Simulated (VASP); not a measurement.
# SrFe2As2: input slips in a magnetic run and what they do

Some runs on the magnet SrFe2As2 get a fault in the input on purpose. Which of them show, and how? The starting structure is a measured crystal structure from the Crystallography Open Database. The reference starts from antiferromagnetic moments, in one pattern that fits into this cell.

Calculated with VASP 6.6.1; Kohn-Sham DFT with plane waves and PAW; PBEsol.

**1. Starting point**

It takes space group Fmmm (No. 69, orthorhombic). Conventional cell: a = 5.518 Å, b = 5.578 Å, c = 12.296 Å, α = 90.00°, β = 90.00°, γ = 90.00°. Sr has 8 As at 3.24 to 3.27 Å nearest. Nearest to As lie 4 Fe at 2.39 Å and 4 Sr at 3.24 to 3.27 Å. Nearest to Fe lie 4 As at 2.39 Å. Farther neighbours are not listed.

Structure file:

```cif
data_structure
_symmetry_space_group_name_H-M 'P 1'
_symmetry_Int_Tables_number 1
_cell_length_a 6.7513
_cell_length_b 6.7388
_cell_length_c 3.9230
_cell_angle_alpha 73.269
_cell_angle_beta 72.919
_cell_angle_gamma 33.812
_cell_volume 94.62
loop_
_atom_site_label
_atom_site_type_symbol
_atom_site_fract_x
_atom_site_fract_y
_atom_site_fract_z
_atom_site_occupancy
Sr1 Sr 0.00000 0.00000 0.00000 1
As2 As 0.63880 0.63880 0.36120 1
As3 As 0.36120 0.36120 0.63880 1
Fe4 Fe 0.25000 0.25000 0.25000 1
Fe5 Fe 0.75000 0.75000 0.75000 1
```

**2. Reference run**

Contents of INCAR:

```
SYSTEM = SrFe2As2
PREC = Accurate
ENCUT = 400
EDIFF = 1E-07
NELM = 200
ISMEAR = 1
SIGMA = 0.15
LREAL = .FALSE.
ALGO = Normal
GGA = PS
NBANDS = 26
ISPIN = 2
MAGMOM = 0 0 0 3.6 -3.6
LASPH = .TRUE.
LMAXMIX = 4
LORBIT = 11
LWAVE = .FALSE.
LCHARG = .FALSE.
KPAR = 8
```

Contents of POSCAR:

```
SrFe2As2
1.0
    0.0000000000      2.7891500000      6.1482500000
    2.7587500000      0.0000000000      6.1482500000
    2.7587500000      2.7891500000      0.0000000000
Sr As Fe
1 2 2
Direct
    0.0000000000      0.0000000000      0.0000000000
    0.6388000000      0.6388000000      0.3612000000
    0.3612000000      0.3612000000      0.6388000000
    0.2500000000      0.2500000000      0.2500000000
    0.7500000000      0.7500000000      0.7500000000
```

Contents of KPOINTS:

```
Automatic mesh
0
Gamma
8 8 8
0 0 0
```

The projector-augmented-wave data sets are Sr_sv, As and Fe (PBE family, release 64).

On the command line:

```
mpirun -np 8 vasp_std
```

Output:

```text
[banner, memory and clock lines left out]
running    8 mpi-ranks, on    1 nodes
 distrk:  each k-point on    1 cores,    8 groups
 distr:  one band on    1 cores,    1 groups

 POSCAR found type information on POSCAR SrAsFe
 POSCAR found :  3 types and       5 ions
|                                                                             |
|           W    W    AA    RRRRR   N    N  II  N    N   GGGG   !!!           |
|           W    W   A  A   R    R  NN   N  II  NN   N  G    G  !!!           |
|           W    W  A    A  R    R  N N  N  II  N N  N  G       !!!           |
|           W WW W  AAAAAA  RRRRR   N  N N  II  N  N N  G  GGG   !            |
|           WW  WW  A    A  R   R   N   NN  II  N   NN  G    G                |
|           W    W  A    A  R    R  N    N  II  N    N   GGGG   !!!           |
|                                                                             |
|     For optimal performance we recommend to set                             |
|       NCORE = 2 up to number-of-cores-per-socket                            |
|     NCORE specifies how many cores store one orbital (NPAR=cpu/NCORE).      |
|     This setting can greatly improve the performance of VASP for DFT.       |
|     The default, NCORE=1 might be grossly inefficient on modern             |
|     multi-core architectures or massively parallel machines. Do your        |
|     Unfortunately you need to use the default for GW and RPA                |
|     calculations (for HF NCORE is supported but not extensively tested      |
|     yet).                                                                   |
|                                                                             |

|                                                                             |
|               ----> ADVICE to this user running VASP <----                  |
|                                                                             |
|     You enforced a specific xc type in the INCAR file but a different       |
|     [... a line on the potential file left out ...]
|     I HOPE YOU KNOW WHAT YOU ARE DOING!                                     |
|                                                                             |

 LDA part: xc-table for (Slater+PW92), standard interpolation
 POSCAR, INCAR and KPOINTS ok, starting setup
 FFT: planning ... GRIDC
 FFT: planning ... GRID_SOFT
 FFT: planning ... GRID
 WAVECAR not read
 entering main loop
       N       E                     dE             d eps       ncg     rms          rms(c)
DAV:   1     0.241418291689E+03    0.24142E+03   -0.13124E+04  9880   0.113E+03
DAV:   2    -0.149513200471E+02   -0.25637E+03   -0.24614E+03  9886   0.302E+02
DAV:   3    -0.353019846349E+02   -0.20351E+02   -0.19735E+02 12986   0.922E+01
DAV:   4    -0.363411228218E+02   -0.10391E+01   -0.10295E+01 16438   0.201E+01
DAV:   5    -0.363784721985E+02   -0.37349E-01   -0.37301E-01 14768   0.299E+00    0.286E+01
DAV:   6    -0.486573450066E+02   -0.12279E+02   -0.11244E+02 13898   0.126E+02    0.468E+01
DAV:   7    -0.323526212790E+02    0.16305E+02   -0.56893E+01 12762   0.102E+02    0.696E+00
DAV:   8    -0.327536139164E+02   -0.40099E+00   -0.56764E+00 12992   0.120E+01    0.661E+00
DAV:   9    -0.325827680308E+02    0.17085E+00   -0.80374E-01 16812   0.851E+00    0.319E+00
DAV:  10    -0.325856268164E+02   -0.28588E-02   -0.54941E-02 12500   0.132E+00    0.199E+00
DAV:  11    -0.325881436653E+02   -0.25168E-02   -0.15643E-02 15484   0.133E+00    0.102E+00
DAV:  12    -0.325847857008E+02    0.33580E-02   -0.79954E-03 16142   0.108E+00    0.273E-01
DAV:  13    -0.325850512704E+02   -0.26557E-03   -0.20186E-03 15112   0.384E-01    0.237E-01
DAV:  14    -0.325851709803E+02   -0.11971E-03   -0.38787E-04 16592   0.219E-01    0.161E-01
DAV:  15    -0.325852959576E+02   -0.12498E-03   -0.33661E-04 15720   0.219E-01    0.117E-01
DAV:  16    -0.325853337939E+02   -0.37836E-04   -0.23046E-04 15506   0.201E-01    0.475E-02
DAV:  17    -0.325853386524E+02   -0.48585E-05   -0.98355E-05 16334   0.119E-01    0.715E-03
DAV:  18    -0.325853390303E+02   -0.37794E-06   -0.84866E-06 12064   0.181E-02    0.638E-03
DAV:  19    -0.325853389467E+02    0.83607E-07   -0.44068E-07 10026   0.627E-03
   1 F= -.32585339E+02 E0= -.32587127E+02  d E =0.536280E-02  mag=     0.0000
```

Elapsed: 51 s, on 8 MPI ranks of Intel Xeon 6975P-C (Granite Rapids), shared host; peak memory 3.9 GiB; 6.7 min of CPU time.

Lines that name or quote the potential files are left out of all logs, and their timing lines are given in words.

Parts of OUTCAR (step 2):

```text
ion  position               nearest neighbor table
   1  0.000  0.000  0.000-   2 3.24   2 3.24   3 3.24   3 3.24   3 3.27   2 3.27   2 3.27   3 3.27
                             4 3.65   5 3.65   5 3.65   4 3.65   5 3.65   4 3.65   5 3.65   4 3.65
   2  0.639  0.639  0.361-   4 2.39   4 2.39   5 2.39   5 2.39   1 3.24   1 3.24   1 3.27   1 3.27

  LATTYP: Found a face centered orthorhombic cell.
 ALAT       =     5.5175000000
 B/A-ratio  =     1.0110194835
 C/A-ratio  =     2.2286361577

 Subroutine GETGRP returns: Found  8 space group operations
 (whereof  8 operations were pure point group operations)

The static configuration has the point symmetry D_2h.

 Found     95 irreducible k-points:

   k-points           NKPTS =     95   k-points in BZ     NKDIM =     95   number of bands    NBANDS=     26

   dimension x,y,z NGX =    48 NGY =   48 NGZ =   28
   dimension x,y,z NGXF=    96 NGYF=   96 NGZF=   56

   ENCUT  =  400.0 eV  29.40 Ry    5.42 a.u.  11.01 10.99  6.40*2*pi/ulx,y,z

   NELECT =      36.0000    total number of electrons

 k-points in reciprocal lattice and weights: Automatic mesh
   0.00000000  0.00000000  0.00000000       0.002
   0.12500000  0.00000000  0.00000000       0.016
   0.25000000  0.00000000  0.00000000       0.016
   0.37500000 -0.00000000  0.00000000       0.016
   0.50000000  0.00000000  0.00000000       0.008
   0.12500000  0.12500000  0.00000000       0.004
   0.25000000  0.12500000  0.00000000       0.016
   0.37500000  0.12500000  0.00000000       0.016
   0.50000000  0.12500000  0.00000000       0.016
[...]
-0.12500000  0.37500000  0.50000000       0.004
   0.00000000  0.50000000  0.50000000       0.002

 average (electrostatic) potential at core
       1 -36.3455       2 -49.2800       3 -49.2800       4 -43.9446       5 -43.9446

 E-fermi :   4.9620

 spin component 1
 k-point     1 :       0.0000    0.0000    0.0000
  band No.  band energies     occupation
    ...
     14       3.3390      1.00000
     15       4.6087      1.00216
     16       4.7892      1.03457
     17       4.7929      1.03379
     18       4.8106      1.02612
     19       5.6334     -0.00000
     20       5.6491     -0.00000
     21       7.2172     -0.00000
     22       7.2399     -0.00000
     23       7.3211     -0.00000
    ...

 k-point     2 :       0.1250    0.0000    0.0000
  band No.  band energies     occupation
    ...
     14       3.3715      1.00000
     15       4.3928      1.00000
     16       4.6338      1.00416
     17       4.6974      1.01583
     18       4.8451      0.98471
     19       5.5682     -0.00000
     20       5.7026     -0.00000
     21       6.8812     -0.00000
     22       7.0030     -0.00000
     23       7.5154     -0.00000
    ...

 k-point     3 :       0.2500    0.0000    0.0000
  band No.  band energies     occupation
    ...
     14       3.3691      1.00000
     15       3.9839      1.00000
     16       4.4363      1.00000
     17       4.4553      1.00001
     18       4.8458      0.98333
     19       5.3256     -0.00162
     20       5.9014     -0.00000
     21       6.6449     -0.00000
     22       7.0207     -0.00000
     23       7.5321     -0.00000
    ...

 k-point     4 :       0.3750   -0.0000    0.0000
  band No.  band energies     occupation
    ...
     14       3.2894      1.00000
     15       3.6752      1.00000
     16       4.0940      1.00000
     17       4.2739      1.00000
     18       4.7630      1.03407
     19       5.3195     -0.00192
     20       5.9600     -0.00000
     21       6.5167     -0.00000
     22       6.7152     -0.00000
     23       7.9139     -0.00000
    ...

 k-point     5 :       0.5000    0.0000    0.0000
  band No.  band energies     occupation
    ...
     14       3.4705      1.00000
     15       3.4818      1.00000
     16       3.8280      1.00000
     17       4.2281      1.00000
     18       4.7006      1.01672
     19       5.4934     -0.00000
     20       5.8966     -0.00000
     21       6.1040     -0.00000
     22       6.9782     -0.00000
     23       7.7791     -0.00000
    ...

 k-point     6 :       0.1250    0.1250    0.0000
  band No.  band energies     occupation
    ...
     14       3.3467      1.00000
     15       4.5247      1.00015
     16       4.8054      1.02912
     17       4.8085      1.02743
     18       4.8104      1.02625
     19       5.6335     -0.00000
     20       5.7740     -0.00000
     21       6.9485     -0.00000
     22       7.2317     -0.00000
     23       7.2439     -0.00000
    ...

  Total       -2.5818110     -3.2414092     -3.9418864     -0.0000000      0.0000000      0.0000000
  in kB      -43.7189066    -54.8881649    -66.7496442     -0.0000000      0.0000000      0.0000000
  external PRESSURE =     -55.1189052 kB  Pullay stress =       0.0000000 kB

  energy-cutoff  :      400.00
  volume of cell :       94.62
      direct lattice vectors                 reciprocal lattice vectors
     0.000000000  2.789150000  6.148250000    -0.181241504  0.179266085  0.081323954
     2.758750000  0.000000000  6.148250000     0.181241504 -0.179266085  0.081323954
     2.758750000  2.789150000  0.000000000     0.181241504  0.179266085 -0.081323954

 POSITION                                       TOTAL-FORCE (eV/Angst)
 -----------------------------------------------------------------------------------
      0.00000      0.00000      0.00000         0.000000      0.000000      0.000000
      2.75875      2.78915      7.85500         0.000000      0.000000      1.057273
      2.75875      2.78915      4.44150         0.000000      0.000000     -1.057273
      1.37938      1.39457      3.07412         0.000000     -0.000000      0.000000
      4.13813      4.18372      9.22237        -0.000000      0.000000     -0.000000
 -----------------------------------------------------------------------------------
    total drift:                                0.000000     -0.000000      0.000000

  FREE ENERGIE OF THE ION-ELECTRON SYSTEM (eV)
  ---------------------------------------------------
  free  energy   TOTEN  =       -32.5853389467 eV

  energy  without entropy=      -32.5907017471  energy(sigma->0) =      -32.58712655

 total charge
# of ion       s       p       d       tot
------------------------------------------
    1        2.007   5.734   0.233   7.974
    2        1.210   1.581   0.063   2.854
    3        1.210   1.581   0.063   2.854
    4        0.389   0.460   6.365   7.214
    5        0.389   0.460   6.365   7.214
--------------------------------------------------
tot          5.205   9.815  13.089  28.110

 magnetization (x)
# of ion       s       p       d       tot
------------------------------------------
    1        0.000   0.000   0.000   0.000
    2        0.000   0.000   0.000   0.000
    3        0.000   0.000   0.000   0.000
    4        0.021   0.035   1.674   1.730
    5       -0.021  -0.035  -1.674  -1.730
--------------------------------------------------
tot          0.000   0.000   0.000   0.000

[... 1 further part left out ...]
```

The PAW data sets were made with PBE, which is usual practice but a small mismatch for other functionals. At this level the cell is under a tension of 5.5 GPa, so at these settings it is away from equilibrium.

Reference: the moments inside the Fe spheres have a mean size of 1.73 μB, and the cell carries 0.00 μB, with no gap.

**3. Run with a k mesh far too coarse**

A slip made on purpose: a k mesh far too coarse. Against step 2 the input has a 1×1×1 mesh (also changed: NELM, NCORE and KPAR).

Changes to INCAR since step 2:

```diff
@@ -4,3 +4,3 @@
 EDIFF = 1E-07
-NELM = 200
+NELM = 60
 ISMEAR = 1
@@ -18,2 +18,2 @@
 LCHARG = .FALSE.
-KPAR = 8
+NCORE = 8
```

POSCAR is that of step 2.

Contents of KPOINTS:

```
Automatic mesh
0
Gamma
1 1 1
0 0 0
```

On the command line:

```
mpirun -np 8 vasp_std
```

Output:

```text
[banner, memory and clock lines left out]
running    8 mpi-ranks, on    1 nodes
[...]
[... a notice as in an earlier step ...]

 [... a notice as in an earlier step ...]

 LDA part: xc-table for (Slater+PW92), standard interpolation
 POSCAR, INCAR and KPOINTS ok, starting setup
[...]
entering main loop
       N       E                     dE             d eps       ncg     rms          rms(c)
DAV:   1     0.248462620307E+03    0.24846E+03   -0.13206E+04   104   0.111E+03
DAV:   2    -0.678620472592E+01   -0.25525E+03   -0.24498E+03   104   0.300E+02
DAV:   3    -0.281606235734E+02   -0.21374E+02   -0.20499E+02   150   0.902E+01
DAV:   4    -0.291315517870E+02   -0.97093E+00   -0.96351E+00   168   0.186E+01
[...]
DAV:  24    -0.266267522629E+02    0.17119E-06   -0.10300E-06    96   0.862E-03    0.744E-03
DAV:  25    -0.266267522727E+02   -0.98325E-08   -0.35436E-06   160   0.143E-02    0.214E-03
DAV:  26    -0.266267523087E+02   -0.35980E-07   -0.24804E-07    64   0.433E-03
   1 F= -.26626752E+02 E0= -.26623749E+02  d E =-.901030E-02  mag=     0.0000
```

Wall time 5.8 s (8 MPI ranks); peak memory 0.97 GiB.

OUTCAR, selected parts (step 3):

```text
  Total        3.0477744      1.7696475    -13.2368715     -0.0000000      0.0000000      0.0000000
  in kB       51.6092644     29.9661956   -224.1455922     -0.0000000      0.0000000      0.0000000
  external PRESSURE =     -47.5233774 kB  Pullay stress =       0.0000000 kB

 POSITION                                       TOTAL-FORCE (eV/Angst)
 -----------------------------------------------------------------------------------
      0.00000      0.00000      0.00000         0.000000      0.000000     -0.000000
      2.75875      2.78915      7.85500         0.000000      0.000000      3.479503
      2.75875      2.78915      4.44150         0.000000      0.000000     -3.479503
      1.37938      1.39457      3.07412        -0.000000     -0.000000     -0.000000
      4.13813      4.18372      9.22237         0.000000      0.000000     -0.000000
 -----------------------------------------------------------------------------------
    total drift:                                0.000000     -0.000000      0.000000

  FREE ENERGIE OF THE ION-ELECTRON SYSTEM (eV)
  ---------------------------------------------------
  free  energy   TOTEN  =       -26.6267523087 eV

  energy  without entropy=      -26.6177420113  energy(sigma->0) =      -26.62374888

 magnetization (x)
# of ion       s       p       d       tot
------------------------------------------
    1        0.000   0.000   0.000   0.000
    2        0.000   0.000   0.000   0.000
    3        0.000   0.000   0.000   0.000
    4        0.003   0.009   0.824   0.837
    5       -0.003  -0.009  -0.824  -0.837
--------------------------------------------------
tot          0.000   0.000   0.000   0.000

[... 1 part as in an earlier step ...]

[... 2 further parts left out ...]
[key lines of the parts left out:]
E-fermi :   5.6187
```

A k mesh far too coarse: the moments inside the Fe spheres have a mean size of 0.84 μB, and the cell carries 0.00 μB.

**4. Run with a smearing far too wide**

A slip made on purpose: a smearing far too wide. Against step 2 the input has ISMEAR = -1 and SIGMA = 0.8 (also changed: NELM).

Changes to INCAR since step 3:

```diff
@@ -5,4 +5,4 @@
 NELM = 60
-ISMEAR = 1
-SIGMA = 0.15
+ISMEAR = -1
+SIGMA = 0.8
 LREAL = .FALSE.
@@ -18,2 +18,2 @@
 LCHARG = .FALSE.
-NCORE = 8
+KPAR = 8
```

POSCAR is that of step 3.

Contents of KPOINTS:

```
Automatic mesh
0
Gamma
8 8 8
0 0 0
```

On the command line:

```
mpirun -np 8 vasp_std
```

Output:

```text
[banner, memory and clock lines left out]
running    8 mpi-ranks, on    1 nodes
[...]
[... a notice as in an earlier step ...]

 [... a notice as in an earlier step ...]

 LDA part: xc-table for (Slater+PW92), standard interpolation
 POSCAR, INCAR and KPOINTS ok, starting setup
[...]
entering main loop
       N       E                     dE             d eps       ncg     rms          rms(c)
DAV:   1     0.238322490917E+03    0.23832E+03   -0.13124E+04  9880   0.113E+03
DAV:   2    -0.187734527256E+02   -0.25710E+03   -0.24681E+03  9886   0.302E+02
DAV:   3    -0.396574961912E+02   -0.20884E+02   -0.20104E+02 12986   0.928E+01
DAV:   4    -0.407523603612E+02   -0.10949E+01   -0.10787E+01 16438   0.202E+01
[...]
DAV:  30    -0.375141659077E+02   -0.11878E-06   -0.11832E-06  5352   0.771E-05    0.177E-05
DAV:  31    -0.375141660093E+02   -0.10162E-06   -0.10188E-06  5310   0.530E-05    0.203E-05
DAV:  32    -0.375141660993E+02   -0.89950E-07   -0.89368E-07  5288   0.446E-05
   1 F= -.37514166E+02 E0= -.32938757E+02  d E =-.915082E+01  mag=     0.0000
```

Run time: 72 s. Hardware: 8 MPI ranks; peak memory 3.9 GiB; 9.4 min of CPU time.

OUTCAR, selected parts (step 4):

```text
  Total        0.0788511     -0.3835510     -0.7324760      0.0000000      0.0000000      0.0000000
  in kB        1.3352195     -6.4948326    -12.4033288      0.0000000      0.0000000      0.0000000
  external PRESSURE =      -5.8543140 kB  Pullay stress =       0.0000000 kB

 POSITION                                       TOTAL-FORCE (eV/Angst)
 -----------------------------------------------------------------------------------
      0.00000      0.00000      0.00000        -0.000000      0.000000     -0.000000
      2.75875      2.78915      7.85500        -0.000000      0.000000      0.069393
      2.75875      2.78915      4.44150        -0.000000      0.000000     -0.069393
      1.37938      1.39457      3.07412        -0.000000     -0.000000     -0.000000
      4.13813      4.18372      9.22237         0.000000      0.000000      0.000000
 -----------------------------------------------------------------------------------
    total drift:                                0.000000     -0.000000      0.000000

  FREE ENERGIE OF THE ION-ELECTRON SYSTEM (eV)
  ---------------------------------------------------
  free  energy   TOTEN  =       -37.5141660993 eV

  energy  without entropy=      -28.3633473773  energy(sigma->0) =      -32.93875674

 magnetization (x)
# of ion       s       p       d       tot
------------------------------------------
    1        0.000   0.000   0.000   0.000
    2        0.000   0.000   0.000   0.000
    3        0.000   0.000   0.000   0.000
    4        0.000  -0.000   0.000   0.000
    5       -0.000   0.000  -0.000  -0.000
--------------------------------------------------
tot          0.000   0.000   0.000   0.000

[... 2 parts as in an earlier step ...]

[... 1 further part left out ...]
[key lines of the parts left out:]
E-fermi :   4.8985
```

A smearing far too wide: the moments inside the Fe spheres have a mean size of 0.00 μB, and the cell carries 0.00 μB, with no gap.

(Continued in part 2 of 2.)

[Lines on the potential files, build, host, timing and source positions are cut from VASP's logs without a mark.]

[Logs are printed without paths, hosts, clocks, repeated set-up lines and the standing remarks that a program may print on its own settings, such as how far it seeks lower states.]

[Hosts, paths, dates, database ids (printed as entryN), source tags and the programs' standing remarks are cut or masked in the printed files.]
